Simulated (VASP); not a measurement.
## AlFe3: energy above the fitted minimum against volume, fitted and tested on a withheld row

System: AlFe3, 1 Al and 3 Fe in the cell, space group Fm-3m. From the study “AlFe3: structure and properties in VASP”.

Method: Birch-Murnaghan fit, PBEsol; plane waves and PAW (VASP 6.6.1). The k-sampling is coarse for a metal, so the Fermi level, moments, pressures and the shape of the cell carry errors. Only a few collinear orders were tried, on the cell as listed. No search among competing phases was made, and a listed structure need not be the one stable at ambient conditions. All values are for a static lattice at zero temperature.

Computed values, one withheld:

```tsv
volume (Å³/atom)	energy above the fitted minimum (eV/atom)
10.86	0.01335
11.086	?
11.312	0.00005
11.539	0.00211
11.765	0.00912
11.991	0.02080
```

Q: What energy above the fitted minimum should the row at volume = 11.086 Å³/atom hold? Fit a suitable law to the other rows.

**Law.** Energy against volume follows the Birch–Murnaghan form, which is a polynomial in the Eulerian strain: second order (which fixes B′ at 4), a parabola in t = (V/11.539)^(−2/3) − 1. In symbols, E = c0 + c1 t + c2 t², with energy above the fitted minimum in eV/atom.

**Fit.** Least squares on 5 rows gives c0 = 0.002082, c1 = -0.354779 and c2 = 15.2183.

```tsv
volume (Å³/atom)	t	computed	fit	computed − fit
10.86	0.041259	0.01335	0.013351	-0.000001
11.312	0.013334	0.00005	0.000057	-0.000007
11.539	0	0.00211	0.002082	0.000028
11.765	-0.012848	0.00912	0.009152	-0.000032
11.991	-0.025291	0.02080	0.020788	0.000012
```

The slope vanishes at t = 0.01166, so the minimum lies at V = 11.539 × (1 + t)^(−3/2) = 11.34 Å³/atom. There B = V d²E/dV² = (4/9)(1 + t)² (d²E/dt²) / V = 196 GPa.

**Prediction.** At volume = 11.086 Å³/atom, t = 0.027059, so the law predicts 0.003625 eV/atom. The computed value is 0.00357 eV/atom, 0.000055 below the prediction. The row lies between fitted rows, so this is an interpolation. The miss is 2.7 times the rms residual of the fit, 0.000020.

Wall times in the study that this comes from, which may hold more runs than are used here (VASP, PBEsol, spin-polarised, AlFe3, cutoff 400 eV), all on 8 MPI ranks of AMD EPYC 7R43 (Zen 3), shared host:

| run | atoms | k-mesh | runs | wall time |
| --- | --- | --- | --- | --- |
| SCF | 4 | 7×7×7 | 8 | 14 to 16 s each |
| SCF | 8 | 7×7×7 | 2 | 61 s to 3.5 min each |
| cell relaxation | 4 | 7×7×7 | 2 | 25 to 30 s each |
| SCF and bands | 4 | 7×7×7 | 1 | 46 s |
| SCF and DOS | 4 | 10×10×10 | 1 | 27 s |

[Lines on the potential files, build, host, timing and source positions are cut from VASP's logs without a mark.]

[Logs are printed without paths, hosts, clocks, repeated set-up lines and the standing remarks that a program may print on its own settings, such as how far it seeks lower states.]

[Hosts, paths, dates, database ids (printed as entryN), source tags and the programs' standing remarks are cut or masked in the printed files.]

[A measured line is paired with the nearest computed mode of its activity, which favours agreement.]

[In band tables of VASP the shares of atoms and orbitals are scaled to a sum of 1 inside the atoms' spheres.]
